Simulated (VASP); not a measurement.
# Lattice vibrations of CsPbCl3, part 4 of 4

How does the lattice of CsPbCl3 vibrate? The start is a cell from a database of measured crystal structures.

VASP 6.6.1; PBEsol; plane waves and PAW (Pb_d, Cs_sv, Cl).

So far. Step 2 (Relax the host): The run ended after 2 ionic steps, 0.001 eV below its first step, once forces and stress met EDIFFG = -0.02. Step 3 (Tight relaxation): The run ended after 3 ionic steps, 0.000 eV below its first step, once forces and stress met EDIFFG = -0.002.

**5. Force constants in the supercell**

System of this step: CsPbCl3. Symmetry: Pm-3m, No. 221, cubic system. Conventional cell: a = 5.608 Å, b = 5.608 Å, c = 5.608 Å, α = 90.00°, β = 90.00°, γ = 90.00°. Pb has 6 Cl at 2.80 Å nearest. Nearest to Cs lie 12 Cl at 3.97 Å. Nearest to Cl lie 2 Pb at 2.80 Å and 4 Cs at 3.97 Å. Farther neighbours and most contacts between anions are not listed.

Each independent atom is moved by 0.015 Å both ways; the forces give the force constants out to half the supercell.

The input, INCAR:

```
SYSTEM = CsPbCl3
PREC = Accurate
ENCUT = 350
EDIFF = 1E-07
NELM = 120
ISMEAR = 0
SIGMA = 0.05
LREAL = Auto
ALGO = Fast
GGA = PS
NBANDS = 204
LWAVE = .FALSE.
LCHARG = .FALSE.
KPAR = 4
LASPH = .TRUE.
IBRION = 6
NSW = 1
NFREE = 2
POTIM = 0.015
ISIF = 0
ADDGRID = .TRUE.
```

The input, POSCAR:

```
CsPbCl3
1.0
   11.2162775808      0.0000000000      0.0000000000
    0.0000000000     11.2162775808      0.0000000000
    0.0000000000      0.0000000000     11.2162775808
Pb Cs Cl
8 8 24
Direct
    0.2500000000      0.2500000000      0.2500000000
    0.2500000000      0.2500000000      0.7500000000
    0.2500000000      0.7500000000      0.2500000000
    0.2500000000      0.7500000000      0.7500000000
    0.7500000000      0.2500000000      0.2500000000
    0.7500000000      0.2500000000      0.7500000000
    0.7500000000      0.7500000000      0.2500000000
    0.7500000000      0.7500000000      0.7500000000
    0.0000000000      0.0000000000      0.0000000000
    0.0000000000      0.0000000000      0.5000000000
    0.0000000000      0.5000000000      0.0000000000
    0.0000000000      0.5000000000      0.5000000000
    0.5000000000      0.0000000000      0.0000000000
    0.5000000000      0.0000000000      0.5000000000
    0.5000000000      0.5000000000      0.0000000000
    0.5000000000      0.5000000000      0.5000000000
    0.2500000000      0.0000000000      0.2500000000
    0.2500000000      0.0000000000      0.7500000000
    0.2500000000      0.5000000000      0.2500000000
    0.2500000000      0.5000000000      0.7500000000
    0.7500000000      0.0000000000      0.2500000000
    0.7500000000      0.0000000000      0.7500000000
    0.7500000000      0.5000000000      0.2500000000
    0.7500000000      0.5000000000      0.7500000000
    0.0000000000      0.2500000000      0.2500000000
    0.0000000000      0.2500000000      0.7500000000
    0.0000000000      0.7500000000      0.2500000000
    0.0000000000      0.7500000000      0.7500000000
    0.5000000000      0.2500000000      0.2500000000
    0.5000000000      0.2500000000      0.7500000000
    0.5000000000      0.7500000000      0.2500000000
    0.5000000000      0.7500000000      0.7500000000
    0.2500000000      0.2500000000      0.0000000000
    0.2500000000      0.2500000000      0.5000000000
    0.2500000000      0.7500000000      0.0000000000
    0.2500000000      0.7500000000      0.5000000000
    0.7500000000      0.2500000000      0.0000000000
    0.7500000000      0.2500000000      0.5000000000
    0.7500000000      0.7500000000      0.0000000000
    0.7500000000      0.7500000000      0.5000000000
```

The input, KPOINTS:

```
Automatic mesh
0
Gamma
2 2 2
0 0 0
```

PAW data sets: Pb_d, Cs_sv and Cl (PBE family, release 64).

Run with:

```bash
$ mpirun -np 4 vasp_std
```

What it wrote:

```text
[banner, memory and clock lines left out]
running    4 mpi-ranks, on    1 nodes
 distrk:  each k-point on    1 cores,    4 groups
 distr:  one band on    1 cores,    1 groups

 POSCAR found type information on POSCAR PbCsCl
 POSCAR found :  3 types and      40 ions
 [... a notice as in an earlier step ...]

 LDA part: xc-table for (Slater+PW92), standard interpolation
 POSCAR, INCAR and KPOINTS ok, starting setup
 FFT: planning ... GRIDC
 FFT: planning ... GRID_SOFT
 FFT: planning ... GRID
 WAVECAR not read
 entering main loop
       N       E                     dE             d eps       ncg     rms          rms(c)
DAV:   1     0.301157207451E+04    0.30116E+04   -0.12466E+05  1640   0.117E+03
DAV:   2     0.313046520717E+03   -0.26985E+04   -0.26208E+04  1976   0.328E+02
DAV:   3    -0.135841549671E+03   -0.44889E+03   -0.44549E+03  2208   0.159E+02
DAV:   4    -0.151860581044E+03   -0.16019E+02   -0.15960E+02  2048   0.383E+01
DAV:   5    -0.152560040050E+03   -0.69946E+00   -0.69889E+00  2128   0.639E+00    0.149E+01
RMM:   6    -0.147055172053E+03    0.55049E+01   -0.11286E+01  1718   0.519E+00    0.868E+00
RMM:   7    -0.146940414904E+03    0.11476E+00   -0.10092E+01  1853   0.435E+00    0.491E+00
RMM:   8    -0.147153825318E+03   -0.21341E+00   -0.25690E+00  1865   0.396E+00    0.271E+00
RMM:   9    -0.146891265557E+03    0.26256E+00   -0.51885E-01  2030   0.212E+00    0.713E-01
RMM:  10    -0.146907168316E+03   -0.15903E-01   -0.22993E-01  2024   0.832E-01    0.334E-01
RMM:  11    -0.146910410812E+03   -0.32425E-02   -0.29365E-02  2082   0.376E-01    0.362E-01
RMM:  12    -0.146909798898E+03    0.61191E-03   -0.49710E-03  1984   0.149E-01    0.181E-01
RMM:  13    -0.146909625905E+03    0.17299E-03   -0.10888E-03  2213   0.671E-02    0.130E-01
RMM:  14    -0.146909854403E+03   -0.22850E-03   -0.33597E-04  2053   0.347E-02    0.161E-01
RMM:  15    -0.146909368545E+03    0.48586E-03   -0.19753E-03  2209   0.776E-02    0.213E-02
RMM:  16    -0.146909381768E+03   -0.13223E-04   -0.14455E-04  1956   0.213E-02    0.911E-03
RMM:  17    -0.146909383637E+03   -0.18688E-05   -0.19715E-05  2201   0.875E-03    0.695E-03
RMM:  18    -0.146909384354E+03   -0.71701E-06   -0.36508E-06  1582   0.395E-03    0.796E-03
RMM:  19    -0.146909385870E+03   -0.15160E-05   -0.42229E-06  1673   0.495E-03    0.987E-03
RMM:  20    -0.146909387397E+03   -0.15265E-05   -0.36297E-06  1965   0.428E-03    0.971E-03
RMM:  21    -0.146909384748E+03    0.26485E-05   -0.17349E-06  1468   0.253E-03    0.464E-03
RMM:  22    -0.146909384364E+03    0.38424E-06   -0.70828E-07  1448   0.157E-03    0.249E-03
RMM:  23    -0.146909384382E+03   -0.17844E-07   -0.81921E-08   931   0.978E-04
   1 F= -.14690938E+03 E0= -.14690938E+03  d E =-.445905E-17
 Found     4 degrees of freedom:
 Finite differences POTIM= 0.01500 DOF=   4
 bond charge predicted
       N       E                     dE             d eps       ncg     rms          rms(c)
DAV:   1    -0.146905712228E+03    0.36721E-02   -0.16154E+00  2812   0.165E+00    0.137E-01
RMM:   2    -0.146907612087E+03   -0.18999E-02   -0.22042E-02  2566   0.266E-01    0.860E-02
RMM:   3    -0.146908764506E+03   -0.11524E-02   -0.12468E-02  3398   0.128E-01    0.546E-02
RMM:   4    -0.146908823385E+03   -0.58879E-04   -0.79501E-04  2940   0.329E-02    0.355E-02
RMM:   5    -0.146908823397E+03   -0.11838E-07   -0.13703E-04  2587   0.203E-02    0.818E-03
RMM:   6    -0.146908825129E+03   -0.17320E-05   -0.32825E-05  3144   0.911E-03    0.560E-03
RMM:   7    -0.146908825463E+03   -0.33405E-06   -0.55112E-06  2643   0.409E-03    0.267E-03
RMM:   8    -0.146908825457E+03    0.63956E-08   -0.97302E-07  2045   0.235E-03
   2 F= -.14690883E+03 E0= -.14690883E+03  d E =-.271633E-15
[...]
3 F= -.14690883E+03 E0= -.14690883E+03  d E =-.505354E-13
[...]
4 F= -.14690937E+03 E0= -.14690937E+03  d E =-.320367E-11
[...]
5 F= -.14690937E+03 E0= -.14690937E+03  d E =-.284758E-18
[...]
6 F= -.14690935E+03 E0= -.14690935E+03  d E =-.321694E-16
[...]
7 F= -.14690935E+03 E0= -.14690935E+03  d E =-.264999E-15
[...]
8 F= -.14690881E+03 E0= -.14690881E+03  d E =-.172169E-14
 Finite differences progress:
  Degree of freedom:   4/  4
  Displacement:        1/  2
  Total:               7/  8
 bond charge predicted
       N       E                     dE             d eps       ncg     rms          rms(c)
DAV:   1    -0.146903793419E+03    0.50169E-02   -0.15166E+00  2544   0.131E+00    0.530E-01
RMM:   2    -0.146908224922E+03   -0.44315E-02   -0.47602E-02  2565   0.372E-01    0.979E-02
RMM:   3    -0.146908870299E+03   -0.64538E-03   -0.10315E-02  3214   0.186E-01    0.113E-01
RMM:   4    -0.146908838973E+03    0.31326E-04   -0.10513E-03  2873   0.513E-02    0.483E-02
RMM:   5    -0.146908830586E+03    0.83867E-05   -0.58989E-04  2717   0.307E-02    0.436E-02
RMM:   6    -0.146908812981E+03    0.17605E-04   -0.56178E-05  2550   0.166E-02    0.170E-02
RMM:   7    -0.146908818490E+03   -0.55094E-05   -0.12786E-04  2864   0.133E-02    0.196E-02
RMM:   8    -0.146908809946E+03    0.85443E-05   -0.22554E-05  2505   0.765E-03    0.360E-03
RMM:   9    -0.146908809982E+03   -0.35940E-07   -0.68689E-06  2404   0.390E-03    0.254E-03
RMM:  10    -0.146908810059E+03   -0.77631E-07   -0.13629E-06  2254   0.241E-03    0.268E-03
RMM:  11    -0.146908810057E+03    0.27248E-08   -0.25018E-07  1618   0.128E-03
   9 F= -.14690881E+03 E0= -.14690881E+03  d E =-.351240E-14
 Finite differences progress:
  Degree of freedom:   4/  4
  Displacement:        2/  2
  Total:               8/  8
```

Run time: 47 min. Hardware: 4 MPI ranks of AMD EPYC 7R43, shared host; peak memory 8.5 GiB.

Parts of OUTCAR (step 5):

```text
   k-points           NKPTS =      4   k-points in BZ     NKDIM =      4   number of bands    NBANDS=    204

   ENCUT  =  350.0 eV  25.72 Ry    5.07 a.u.  17.11 17.11 17.11*2*pi/ulx,y,z

   NELECT =     352.0000    total number of electrons

 E-fermi :   1.9567

 k-point     1 :       0.0000    0.0000    0.0000
  band No.  band energies     occupation
    ...
    172       0.0124      2.00000
    173       0.8728      2.00000
    174       0.8776      2.00000
    175       0.8825      2.00000
    176       1.6938      2.00000
    177       3.5025      0.00000
    178       3.5025      0.00000
    179       3.5025      0.00000
    180       4.1022      0.00000
    181       4.1022      0.00000
    ...

 POSITION                                       TOTAL-FORCE (eV/Angst)
 -----------------------------------------------------------------------------------
      2.80407      2.80407      2.80407        -0.000000     -0.012799      0.000000
      2.80407      2.80407      8.41221         0.000000      0.000036      0.000000
      2.80407      8.41221      2.80407         0.000000     -0.015367      0.000000
      2.80407      8.41221      8.41221        -0.000000      0.000011      0.000000
      8.41221      2.80407      2.80407         0.000000      0.000036      0.000000
      8.41221      2.80407      8.41221        -0.000000      0.000016      0.000000
      8.41221      8.41221      2.80407        -0.000000      0.000011      0.000000
      8.41221      8.41221      8.41221         0.000000     -0.000002      0.000000
      0.00000      0.00000      0.00000        -0.000025     -0.001882     -0.000025
      0.00000      0.00000      5.60814        -0.000025     -0.001882      0.000025
      0.00000      5.60814      0.00000         0.000007      0.001514      0.000007
      0.00000      5.60814      5.60814         0.000007      0.001514     -0.000007
      5.60814      0.00000      0.00000         0.000025     -0.001882     -0.000025
      5.60814      0.00000      5.60814         0.000025     -0.001882      0.000025
      5.60814      5.60814      0.00000        -0.000007      0.001514      0.000007
      5.60814      5.60814      5.60814        -0.000007      0.001514     -0.000007
      2.80407     -0.01500      2.80407        -0.000000      0.073890      0.000000
      2.80407      0.00000      8.41221        -0.000000      0.001446      0.000000
      2.80407      5.60814      2.80407        -0.000000     -0.042461      0.000000
      2.80407      5.60814      8.41221        -0.000000     -0.001497      0.000000
      8.41221      0.00000      2.80407        -0.000000      0.001446      0.000000
      8.41221      0.00000      8.41221        -0.000000      0.000471      0.000000
      8.41221      5.60814      2.80407        -0.000000     -0.001497      0.000000
      8.41221      5.60814      8.41221         0.000000     -0.000481      0.000000
[...]
-----------------------------------------------------------------------------------
    total drift:                                0.000004     -0.000464     -0.000002

  FREE ENERGIE OF THE ION-ELECTRON SYSTEM (eV)
  ---------------------------------------------------
  free  energy   TOTEN  =      -146.9088100566 eV

  energy  without entropy=     -146.9088100566  energy(sigma->0) =     -146.90881006

 Eigenvectors and eigenvalues of the dynamical matrix
 ----------------------------------------------------

   1 f  =    8.012851 THz    50.346226 2PiTHz  267.279931 cm-1    33.138473 meV
             X         Y         Z           dx          dy          dz
      2.804069  2.804069  2.804069    -0.000000    0.000000   -0.000000
      2.804069  2.804069  8.412208    -0.000000    0.000000    0.000000
      2.804069  8.412208  2.804069     0.000000   -0.000000    0.000000
      2.804069  8.412208  8.412208    -0.000000    0.000000    0.000000
      8.412208  2.804069  2.804069     0.000000   -0.000000    0.000000
[...]
X         Y         Z           dx          dy          dz
      2.804069  2.804069  2.804069     0.000000    0.000000   -0.000000
      2.804069  2.804069  8.412208     0.000000    0.000000    0.000000
      2.804069  8.412208  2.804069    -0.000000   -0.000000   -0.000000
      2.804069  8.412208  8.412208     0.000000    0.000000   -0.000000
      8.412208  2.804069  2.804069     0.000000    0.000000    0.000000
      8.412208  2.804069  8.412208     0.000000    0.000000    0.000000
      8.412208  8.412208  2.804069     0.000000   -0.000000    0.000000
      8.412208  8.412208  8.412208     0.000000   -0.000000    0.000000
      0.000000  0.000000  0.000000     0.000000    0.000000   -0.000000
      0.000000  0.000000  5.608139     0.000000   -0.000000   -0.000000
      0.000000  5.608139  0.000000     0.000000    0.000000   -0.000000
      0.000000  5.608139  5.608139     0.000000   -0.000000   -0.000000
      5.608139  0.000000  0.000000    -0.000000   -0.000000   -0.000000
      5.608139  0.000000  5.608139    -0.000000   -0.000000   -0.000000
      5.608139  5.608139  0.000000    -0.000000    0.000000    0.000000
      5.608139  5.608139  5.608139    -0.000000    0.000000   -0.000000
      2.804069  0.000000  2.804069     0.000000   -0.280090   -0.000000
      2.804069  0.000000  8.412208    -0.000000   -0.209981    0.000000
      2.804069  5.608139  2.804069     0.000000    0.280090    0.000000
      2.804069  5.608139  8.412208    -0.000000    0.209981   -0.000000
      8.412208  0.000000  2.804069    -0.000000    0.209981    0.000000
      8.412208  0.000000  8.412208     0.000000    0.280090    0.000000
      8.412208  5.608139  2.804069    -0.000000   -0.209981   -0.000000
      8.412208  5.608139  8.412208     0.000000   -0.280090    0.000000
[...]
8.412208  8.412208  0.000000    -0.000000    0.000000   -0.000000
      8.412208  8.412208  5.608139    -0.000000   -0.000000   -0.000000

   3 f  =    7.824651 THz    49.163733 2PiTHz  261.002265 cm-1    32.360142 meV
             X         Y         Z           dx          dy          dz
      2.804069  2.804069  2.804069    -0.000000    0.000000   -0.000000
      2.804069  2.804069  8.412208    -0.000000   -0.000000    0.000000
      2.804069  8.412208  2.804069     0.000000    0.000000   -0.000000
      2.804069  8.412208  8.412208    -0.000000   -0.000000   -0.000000
      8.412208  2.804069  2.804069     0.000000    0.000000   -0.000000
      8.412208  2.804069  8.412208    -0.000000    0.000000   -0.000000
      8.412208  8.412208  2.804069     0.000000    0.000000    0.000000
      8.412208  8.412208  8.412208    -0.000000   -0.000000    0.000000
      0.000000  0.000000  0.000000     0.000000    0.000000    0.000000
      0.000000  0.000000  5.608139     0.000000    0.000000    0.000000
      0.000000  5.608139  0.000000     0.000000   -0.000000    0.000000
      0.000000  5.608139  5.608139     0.000000   -0.000000    0.000000
      5.608139  0.000000  0.000000    -0.000000    0.000000    0.000000
      5.608139  0.000000  5.608139    -0.000000    0.000000    0.000000
      5.608139  5.608139  0.000000    -0.000000   -0.000000    0.000000
      5.608139  5.608139  5.608139    -0.000000   -0.000000    0.000000
      2.804069  0.000000  2.804069     0.000000    0.153543    0.000000
      2.804069  0.000000  8.412208    -0.000000   -0.251066    0.000000
      2.804069  5.608139  2.804069     0.000000   -0.153543    0.000000
      2.804069  5.608139  8.412208    -0.000000    0.251066    0.000000
      8.412208  0.000000  2.804069    -0.000000    0.251066   -0.000000
      8.412208  0.000000  8.412208    -0.000000   -0.153543   -0.000000
      8.412208  5.608139  2.804069    -0.000000   -0.251066   -0.000000
      8.412208  5.608139  8.412208    -0.000000    0.153543   -0.000000
[...]
8.412208  8.412208  0.000000     0.119856   -0.219395    0.000000
      8.412208  8.412208  5.608139    -0.119856    0.219395    0.000000

 ELASTIC MODULI CONTR FROM IONIC RELAXATION (kBar)
 Direction    XX          YY          ZZ          XY          YZ          ZX
 --------------------------------------------------------------------------------
 XX           0.0000      0.0000      0.0000      0.0000      0.0000      0.0000
 YY           0.0000      0.0000      0.0000      0.0000      0.0000      0.0000
 ZZ           0.0000      0.0000      0.0000      0.0000      0.0000      0.0000
 XY           0.0000      0.0000      0.0000      0.0000      0.0000      0.0000
 YZ           0.0000      0.0000      0.0000      0.0000      0.0000      0.0000
 ZX           0.0000      0.0000      0.0000      0.0000      0.0000      0.0000
 --------------------------------------------------------------------------------

[... 1 part as in an earlier step ...]

[... 13 further parts left out ...]
```

The last energy, forces, stress and levels in OUTCAR belong to the last displaced cell, not to the cell of POSCAR.

This step gave:

- electrons: 352
- lowest frequency: -48.10 cm⁻¹
- highest frequency: 267.3 cm⁻¹
- dynamically stable: no

With the long-range dipole term. Phonon branches along the path, in cm⁻¹:

```
          point  branch 1  branch 2  branch 3  branch 4  branch 12  branch 13  branch 14  branch 15
              Γ       -30       -30        -9        -9         48        136        136        231
0.53 of the way       -25       -25        -4        -4         88        136        136        242
              X       -18       -18       -10       -10        109        136        136        252
0.53 of the way       -40       -23       -21       -14        106        136        194        253
              M       -47       -29       -29        -8        103        136        223        261
0.47 of the way       -36       -23       -19        -9         89        136        183        239
              Γ       -30       -30        -9        -9         48        136        136        231
0.47 of the way       -33       -33       -29        -6         84        175        175        235
              R       -48       -48       -48       -18        100        223        223        267
0.53 of the way       -38       -36       -29       -17        105        177        190        253
              X       -18       -18       -10       -10        109        136        136        252
      jump to M       -47       -29       -29        -8        103        136        223        261
0.47 of the way       -48       -37       -37       -14        102        183        223        261
              R       -48       -48       -48       -18        100        223        223        267
```

The phonon density of states has structure finer than the step of the table below, so its rows give means over 10 cm⁻¹, whole bins alone (the curve runs from -74.2 to 293 cm⁻¹). Peaks (cm⁻¹: height): -26.2: 0.130, -15.5: 0.140, 17.8: 0.0931, 44.5: 0.128, 56.5: 0.120, 72.5: 0.110, 100.5: 0.0877.

The phonon density of states by frequency; means over each step:

```csv
frequency (cm⁻¹),phonon density of states (states/cm⁻¹/cell)
-60,2.7e-5
-50,0.0196
-40,0.0704
-30,0.112
-20,0.119
-10,0.0868
0,0.0216
10,0.0581
20,0.0810
30,0.0781
40,0.0963
50,0.0942
60,0.0946
70,0.0844
80,0.0446
90,0.0470
100,0.0737
110,0.0184
120,1.9e-5
130,0.00735
140,0.0431
150,0.0349
160,0.0122
170,0.0190
180,0.0205
190,0.0101
200,0.0221
210,0.0147
220,0.0152
230,0.0111
240,0.0237
250,0.0442
260,0.0208
270,0.00106
280,1.6e-7
```

**6. What came out**

```yaml
highest_frequency: 267 cm⁻¹
lowest_frequency: -48.1 cm⁻¹
```

**Reading.** The spectrum reaches 267 cm⁻¹, and its lowest point lies at -48 cm⁻¹. Imaginary modes (printed as negative) make the structure unstable in the harmonic picture at these settings. Where their wave vectors fit the supercell they are computed directly; elsewhere they may come from the interpolation. Frequencies between the wave vectors that fit the supercell are interpolated.

[Lines on the potential files, build, host, timing and source positions are cut from VASP's logs without a mark.]

[Logs are printed without paths, hosts, clocks, repeated set-up lines and the standing remarks that a program may print on its own settings, such as how far it seeks lower states.]

[Hosts, paths, dates, database ids (printed as entryN), source tags and the programs' standing remarks are cut or masked in the printed files.]

[Runs that stopped without an error message from VASP are left out.]
